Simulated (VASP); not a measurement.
**H₃BrO in VASP 6.6.1, single-point calculation**

INCAR

```
NBANDS = 16
NELM = 99
ISMEAR = -1
IBRION = -1
LCHARG = .FALSE.
LWAVE = .FALSE.
METAGGA = SCAN
EDIFF = 1E-7
LREAL = .FALSE.
PREC = Accurate
ENCUT = 520
SIGMA = 0.02
LASPH = .TRUE.
NSW = 0
ISIF = 2
NELMIN = 4
```

KPOINTS

```
KPOINTS created by Atomic Simulation Environment
0
Gamma
6 6 6
0 0 0
```

POSCAR

```
H  Br O
 1.0000000000000000
     3.3605617050999999   -2.5217953717000001    0.1448882263000000
     3.3605617050999999    2.5217953717000001    0.1448882263000000
    -1.4812592231999999    0.0000000000000000    3.8354469856000000
 H   Br  O
   3   1   1
Cartesian
  1.5935185802734526  0.0000000000000000  1.4499232346708475
  2.1999418454774720 -0.8289899320350033  2.7479597190133074
  2.1999418454774715  0.8289899320350033  2.7479597190133074
 -1.3868711572123753 -0.0000000000000000  3.8034262061033761
  2.3022381689495424 -0.0000000000000001  2.1724554150536264
```

The recommended PBE PAW datasets give the neutral cell 16 valence electrons.

Command

```
mpirun -np 1 vasp_std
```

**Question.** Predict the outcome of this run.

**Answer.** It converged. Results: gap between bands v and c on the k mesh 4.89 eV; least direct gap on the k mesh 4.89 eV; pressure -0.4 GPa; largest force 0.13 eV/Å. Band v is the last that the valence electrons fill when counted band by band, and c is the next.

OSZICAR

```
N       E                     dE             d eps       ncg     rms          rms(c)
DAV:   1     0.399875610108E+02    0.39988E+02   -0.70450E+03  2176   0.858E+02
DAV:   2    -0.403233795634E+02   -0.80311E+02   -0.74170E+02  3056   0.184E+02
DAV:   3    -0.453403703713E+02   -0.50170E+01   -0.50002E+01  2592   0.450E+01
DAV:   4    -0.453704515188E+02   -0.30081E-01   -0.30079E-01  2952   0.411E+00
DAV:   5    -0.453706367103E+02   -0.18519E-03   -0.18519E-03  2712   0.308E-01    0.651E+00
DAV:   6    -0.398596162067E+02    0.55110E+01   -0.11148E+00  2720   0.985E+00    0.297E+00
DAV:   7    -0.399766955103E+02   -0.11708E+00   -0.50850E-01  2264   0.583E+00    0.180E+00
DAV:   8    -0.400223725616E+02   -0.45677E-01   -0.39077E-02  2640   0.214E+00    0.588E-01
DAV:   9    -0.400297018532E+02   -0.73293E-02   -0.11664E-02  2768   0.103E+00    0.128E-01
DAV:  10    -0.400298662386E+02   -0.16439E-03   -0.12077E-03  2864   0.271E-01    0.600E-02
DAV:  11    -0.400298501908E+02    0.16048E-04   -0.25234E-04  2592   0.161E-01    0.321E-02
DAV:  12    -0.400298688928E+02   -0.18702E-04   -0.83035E-05  2448   0.739E-02    0.975E-03
DAV:  13    -0.400298631549E+02    0.57379E-05   -0.58945E-06  3024   0.221E-02    0.247E-03
DAV:  14    -0.400298635247E+02   -0.36975E-06   -0.32554E-07  2536   0.556E-03    0.130E-03
DAV:  15    -0.400298640266E+02   -0.50186E-06   -0.56599E-08  2136   0.223E-03    0.361E-04
DAV:  16    -0.400298640867E+02   -0.60186E-07   -0.54716E-09  1288   0.638E-04
   1 F= -.40029864E+02 E0= -.40029864E+02  d E =-.117487E-12
```

On sound settings PBE gives a gap of 4.38 eV on its mesh and a pressure of 1.9 GPa for the intended cell.

The VASP run behind this (5 atoms in its input) needed 1.9 min of wall time on one MPI rank of Intel Xeon Platinum 8488C. The host was shared, so the time is rough.
